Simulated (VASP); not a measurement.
# MnO2 (Pyrolusite): cell size against the level of theory, part 2 of 2

Which functional gives the lattice of MnO2 (Pyrolusite) as experiment finds it, and is a dearer one worth its cost? The start is a cell from a database of measured crystal structures.

VASP 6.6.1, plane waves and PAW; the level of theory is named at each step.

Still holding for the runs below: The magnetic order is the lowest of the few collinear ones that converged above; longer or canted patterns were not tried.

So far. Step 8 (Relaxation with LDA): It ends with forces under 0.001 eV/Å and a pressure of 0.08 GPa. The volume lies -6.0 % from that of the database's start, which holds the thermal and zero-point expansion of its experiment. LDA is known to overbind. The conventional cell has a = 4.332 and c = 2.784 Å. The largest moment is 2.13 μB. Step 9 (Relaxation with PBEsol): It ends at 9.029 Å³/atom, -2.5 % from the start, with 0.03 GPa left. The conventional cell has a = 4.373 and c = 2.833 Å.

### 10. Relaxation with PBE

This step: PBE, spin-polarised from an antiferromagnetic start; plane waves and PAW (Mn_pv, O) (VASP 6.6.1).

PBE, the usual starting point, adds the gradient of the density.

Input file INCAR:

```
SYSTEM = MnO2
PREC = Accurate
ENCUT = 560
EDIFF = 1E-06
NELM = 100
ISMEAR = -1
SIGMA = 0.05
LREAL = .FALSE.
ALGO = Normal
GGA = PE
NBANDS = 34
ISPIN = 2
MAGMOM = 2.87 -2.87 -0.02 0.02 -0.02 0.02
LASPH = .TRUE.
LMAXMIX = 4
LORBIT = 11
LWAVE = .FALSE.
LCHARG = .FALSE.
KPAR = 8
IBRION = 2
NSW = 60
ISIF = 3
EDIFFG = -0.01
```

Input file POSCAR:

```
MnO2
1.0
    4.3983000000      0.0000000000      0.0000000000
    0.0000000000      4.3983000000      0.0000000000
    0.0000000000      0.0000000000      2.8730000000
Mn O
2 4
Direct
    0.0000000000      0.0000000000      0.0000000000
    0.5000000000      0.5000000000      0.5000000000
    0.3051500000      0.3051500000      0.0000000000
    0.1948500000      0.8051500000      0.5000000000
    0.6948500000      0.6948500000      0.0000000000
    0.8051500000      0.1948500000      0.5000000000
```

Input file KPOINTS:

```
Automatic mesh
0
Gamma
5 5 7
0 0 0
```

Potentials, in the order of the species: Mn_pv and O (PBE family, release 64).

Run with:

```
> mpirun -np 8 vasp_std
```

Wall time 77 s (8 MPI ranks of Intel Xeon Platinum 8259CL at 2.50GHz (Skylake/Cascade Lake), shared host); peak memory 2.2 GiB; 10 min of CPU time.

The steps of the relaxation:

```tsv
step	energy less that of the first step (eV)	largest force (eV/Å)	pressure (GPa)	volume (Å³)
1	0.0000	0.1713	3.63	55.58
2	0.0014	0.1601	-3.81	57.28
3	-0.0105	0.0036	-0.07	56.39
4	-0.0115	0.0160	-0.12	56.42
5	-0.0116	0.0220	-0.06	56.43
6	-0.0116	0.0219	-0.08	56.43
7	-0.0116	0.0007	-0.01	56.40
```

```tsv
conventional cell, symmetrised	before	after	change
a (Å)	4.398	4.430	+0.7 %
b (Å)	4.398	4.430	+0.7 %
c (Å)	2.873	2.873	+0.0 %
volume (Å³/atom)	9.26	9.40	+1.5 %
```

The relaxed structure:

```xyz
6
Lattice="4.4303 0.0000 0.0000 0.0000 4.4303 0.0000 0.0000 0.0000 2.8733" Properties=species:S:1:pos:R:3 pbc="T T T"
Mn    0.0000    0.0000    0.0000
Mn    2.2151    2.2151    1.4366
O     1.3478    1.3478    0.0000
O     0.8673    3.5630    1.4366
O     3.0825    3.0825    0.0000
O     3.5630    0.8673    1.4366
```

It ends at 9.399 Å³/atom, +1.5 % from the start, with -0.01 GPa left. The conventional cell has a = 4.430 and c = 2.873 Å. The largest moment is 2.52 μB.

### 11. Relaxation with r2SCAN

This step: r2SCAN, spin-polarised from an antiferromagnetic start; plane waves and PAW (Mn_pv, O) (VASP 6.6.1).

r2SCAN adds the kinetic-energy density, costs more than a GGA and is run with LASPH.

INCAR, as its differences from that of step 10:

```diff
@@ -9,3 +9,4 @@
 ALGO = Normal
-GGA = PE
+METAGGA = R2SCAN
+LASPH = .TRUE.
 NBANDS = 34
@@ -13,3 +14,2 @@
 MAGMOM = 2.87 -2.87 -0.02 0.02 -0.02 0.02
-LASPH = .TRUE.
 LMAXMIX = 4
```

POSCAR is that of step 10.

KPOINTS is that of step 10.

Run with:

```
> mpirun -np 8 vasp_std
```

The job ended after 2.9 min (8 MPI ranks; peak memory 2.2 GiB).

Direct gaps are counted within one spin.

The steps of the relaxation:

```tsv
step	energy less that of the first step (eV)	largest force (eV/Å)	pressure (GPa)	volume (Å³)
1	0.0000	0.0447	-1.89	55.58
2	0.0005	0.0584	2.20	54.71
3	-0.0025	0.0516	0.02	55.16
4	-0.0025	0.0517	0.07	55.15
5	-0.0027	0.0203	-0.05	55.14
6	-0.0027	0.0035	0.01	55.14
```

```tsv
conventional cell, symmetrised	before	after	change
a (Å)	4.398	4.386	-0.3 %
b (Å)	4.398	4.386	-0.3 %
c (Å)	2.873	2.866	-0.2 %
volume (Å³/atom)	9.26	9.19	-0.8 %
```

Final coordinates:

```xyz
6
Lattice="4.3863 0.0000 0.0000 0.0000 4.3863 0.0000 0.0000 0.0000 2.8662" Properties=species:S:1:pos:R:3 pbc="T T T"
Mn    0.0000    0.0000    0.0000
Mn    2.1931    2.1931    1.4331
O     1.3367    1.3367    0.0000
O     0.8565    3.5298    1.4331
O     3.0496    3.0496    0.0000
O     3.5298    0.8565    1.4331
```

It ends at 9.191 Å³/atom, -0.8 % from the start, with 0.01 GPa left. The conventional cell has a = 4.386 and c = 2.866 Å. The largest moment is 2.70 μB.

### 12. Relaxation with PBE + D3(BJ)

This step: PBE with D3(BJ), spin-polarised from an antiferromagnetic start; plane waves and PAW (Mn_pv, O) (VASP 6.6.1).

A dispersion term adds the long-range attraction that semilocal functionals lack. D3 with Becke-Johnson damping keeps a finite attraction at short range.

INCAR, as its differences from that of step 11:

```diff
@@ -9,4 +9,4 @@
 ALGO = Normal
-METAGGA = R2SCAN
-LASPH = .TRUE.
+GGA = PE
+IVDW = 12
 NBANDS = 34
@@ -14,2 +14,3 @@
 MAGMOM = 2.87 -2.87 -0.02 0.02 -0.02 0.02
+LASPH = .TRUE.
 LMAXMIX = 4
```

POSCAR is that of step 11.

KPOINTS is that of step 11.

Run with:

```
> mpirun -np 8 vasp_std
```

It took 63 s on 8 MPI ranks; peak memory 2.3 GiB; 8.2 min of CPU time.

Spin moment in the PAW sphere by atom:

```tsv
atom	spin moment in the PAW sphere (μB)
Mn1	2.50
Mn2	-2.50
O3	-0.05
O4	0.05
O5	-0.05
O6	0.05
```

It ends at 9.283 Å³/atom, +0.2 % from the start, with -0.01 GPa left. The conventional cell has a = 4.410 and c = 2.864 Å. The largest moment is 2.50 μB. Against plain PBE, the dispersion term moves a by -0.5 % and c by -0.3 %.

### 13. Relaxation with r2SCAN + rVV10

This step: r2SCAN with rVV10, spin-polarised from an antiferromagnetic start; plane waves and PAW (Mn_pv, O) (VASP 6.6.1).

LUSE_VDW switches on a nonlocal correlation term for dispersion.

INCAR, as its differences from that of step 12:

```diff
@@ -9,4 +9,8 @@
 ALGO = Normal
-GGA = PE
-IVDW = 12
+METAGGA = R2SCAN
+LUSE_VDW = .TRUE.
+IVDW_NL = 2
+BPARAM = 11.95
+CPARAM = 0.0093
+LASPH = .TRUE.
 NBANDS = 34
@@ -14,3 +18,2 @@
 MAGMOM = 2.87 -2.87 -0.02 0.02 -0.02 0.02
-LASPH = .TRUE.
 LMAXMIX = 4
```

POSCAR is that of step 12.

KPOINTS is that of step 12.

Run with:

```
> mpirun -np 8 vasp_std
```

It took 7.9 min on 8 MPI ranks; peak memory 3.2 GiB; 63 min of CPU time.

Spin moment in the PAW sphere by atom:

```tsv
atom	spin moment in the PAW sphere (μB)
Mn1	2.70
Mn2	-2.70
O3	-0.04
O4	0.04
O5	-0.04
O6	0.04
```

It ends at 9.127 Å³/atom, -1.5 % from the start, with 0.05 GPa left. The conventional cell has a = 4.375 and c = 2.862 Å. The largest moment is 2.70 μB. Against plain r2SCAN, the dispersion term moves a by -0.3 % and c by -0.2 %.

### 14. Relaxation with rev-vdW-DF2

This step: rev-vdW-DF2, spin-polarised from an antiferromagnetic start; plane waves and PAW (Mn_pv, O) (VASP 6.6.1).

rev-vdW-DF2 revises the exchange of vdW-DF2 for solids.

INCAR, as its differences from that of step 13:

```diff
@@ -9,7 +9,8 @@
 ALGO = Normal
-METAGGA = R2SCAN
+GGA = MK
+AGGAC = 0
 LUSE_VDW = .TRUE.
-IVDW_NL = 2
-BPARAM = 11.95
-CPARAM = 0.0093
+PARAM1 = 0.1234
+PARAM2 = 0.711357
+ZAB_VDW = -1.8867
 LASPH = .TRUE.
```

POSCAR is that of step 13.

KPOINTS is that of step 13.

Run with:

```
> mpirun -np 8 vasp_std
```

It took 5 min on 8 MPI ranks; peak memory 3.8 GiB.

It ends at 9.200 Å³/atom, -0.7 % from the start, with 0.02 GPa left. The conventional cell has a = 4.400 and c = 2.851 Å. The largest moment is 2.43 μB.

### 15. Relaxation with SCAN

This step: SCAN, spin-polarised from an antiferromagnetic start; plane waves and PAW (Mn_pv, O) (VASP 6.6.1).

SCAN adds the kinetic-energy density; it is numerically more delicate than r2SCAN.

INCAR, as its differences from that of step 14:

```diff
@@ -9,8 +9,3 @@
 ALGO = Normal
-GGA = MK
-AGGAC = 0
-LUSE_VDW = .TRUE.
-PARAM1 = 0.1234
-PARAM2 = 0.711357
-ZAB_VDW = -1.8867
+METAGGA = SCAN
 LASPH = .TRUE.
```

POSCAR is that of step 14.

KPOINTS is that of step 14.

Run with:

```
> mpirun -np 8 vasp_std
```

Wall time 4 min (8 MPI ranks); peak memory 2.3 GiB; 32 min of CPU time.

It ends at 9.134 Å³/atom, -1.4 % from the start, with -0.01 GPa left. The conventional cell has a = 4.387 and c = 2.848 Å. The largest moment is 2.61 μB.

### 16. The cells as a table

This step: relaxed cells at several levels; plane waves and PAW (VASP 6.6.1).

No new run; the numbers come from the runs before.

Lengths are those of the conventional cell; cost is the wall time of each run, as given at its step, times its ranks, without the set-up around it. Results by level, by row:

```tsv
level	volume (Å³/atom)	change from the start (%)	a (Å)	c (Å)	largest site moment (μB)	cost (core minutes)
LDA	8.71	-6	4.332	2.784	2.132	11.5
PBEsol	9.03	-2.5	4.373	2.833	2.42	9.07
PBE	9.4	1.5	4.43	2.873	2.518	10.3
r2SCAN	9.19	-0.8	4.386	2.866	2.704	23.1
PBE + D3(BJ)	9.28	0.2	4.41	2.864	2.501	8.4
r2SCAN + rVV10	9.13	-1.5	4.375	2.862	2.696	63.3
rev-vdW-DF2	9.2	-0.7	4.4	2.851	2.429	39.6
SCAN	9.13	-1.4	4.387	2.848	2.613	32.4
```

### 17. Outcome

* volume, LDA: 8.708 Å³/atom
* volume, PBEsol: 9.029 Å³/atom
* volume, PBE: 9.399 Å³/atom
* volume, r2SCAN: 9.191 Å³/atom
* volume, PBE + D3(BJ): 9.283 Å³/atom
* volume, r2SCAN + rVV10: 9.127 Å³/atom
* volume, rev-vdW-DF2: 9.200 Å³/atom
* volume, SCAN: 9.134 Å³/atom

In words: For MnO2 (Pyrolusite) the levels give volumes between 8.708 Å³/atom (LDA) and 9.399 Å³/atom (PBE), a spread of 7.9 %, while the cost of the finished runs spans a factor of 7.5. Within 1 % of experiment on every length: PBE, r2SCAN, PBE + D3(BJ), r2SCAN + rVV10, rev-vdW-DF2 and SCAN. The nearest, r2SCAN, took 2.7 times the core time of PBE + D3(BJ) and lowers the largest miss from 0.35 to 0.31 %. Thermal and zero-point expansion, often some tenths of a per cent in length, bear on this order: with the measured lengths lowered by an assumed 0.4 % the nearest is still r2SCAN. The costs hold the number of ionic steps as well as the price of the functional. The closing table has room for seven levels; SCAN stands in the table of levels alone. Adding D3(BJ) to PBE changes the volume by -1.2 % (a by -0.5 % and c by -0.3 %). Adding rVV10 to r2SCAN changes the volume by -0.7 % (a by -0.3 % and c by -0.2 %). Within 0.02 Å all end in space group P4_2/mnm; the runs can't lower the symmetry of the start. The k-sampling is coarse for a metal, so the Fermi level, moments, pressures and the shape of the cell carry errors. Only a few collinear orders were tried, on the cell as listed. The largest site moment differs between levels, from 2.13 μB (LDA) to 2.70 μB (r2SCAN); larger moments and larger volumes go together in magnets, so the two can't be judged apart. Each is a single relaxation on the plane waves of the start cell, so larger changes of volume carry a basis-set error that was not tested here.

Calculation against experiment:

| quantity | measured | LDA | PBEsol | PBE | r2SCAN | PBE + D3(BJ) | r2SCAN + rVV10 | rev-vdW-DF2 |
| --- | --- | --- | --- | --- | --- | --- | --- | --- |
| lattice constant a (Å) | 4.4001 | 4.332 (-1.5 %) | 4.373 (-0.6 %) | 4.430 (+0.7 %) | 4.386 (-0.3 %) | 4.410 (+0.2 %) | 4.375 (-0.6 %) | 4.400 (+0.0 %) |
| lattice constant c (Å) | 2.8739 | 2.784 (-3.1 %) | 2.833 (-1.4 %) | 2.873 (-0.0 %) | 2.866 (-0.3 %) | 2.864 (-0.3 %) | 2.862 (-0.4 %) | 2.851 (-0.8 %) |

Measured values from pmc:10821339 (2024).

**Verdict.** For the lattice constant a, of the levels listed nearest comes rev-vdW-DF2 (+0.0 %) and farthest LDA (-1.5 %). For the lattice constant c, of the levels listed nearest comes PBE (-0.0 %) and farthest LDA (-3.1 %). The order used has no net moment, like the sample's, but its pattern may differ, so the match is not graded. For lattice constants the calculation has a static lattice, without zero-point motion or thermal expansion.

[Lines on the potential files, build, host, timing and source positions are cut from VASP's logs without a mark.]

[Logs are printed without paths, hosts, clocks, repeated set-up lines and the standing remarks that a program may print on its own settings, such as how far it seeks lower states.]

[Hosts, paths, dates, database ids (printed as entryN), source tags and the programs' standing remarks are cut or masked in the printed files.]

[A measured line is paired with the nearest computed mode of its activity, which favours agreement.]

[In band tables of VASP the shares of atoms and orbitals are scaled to a sum of 1 inside the atoms' spheres.]
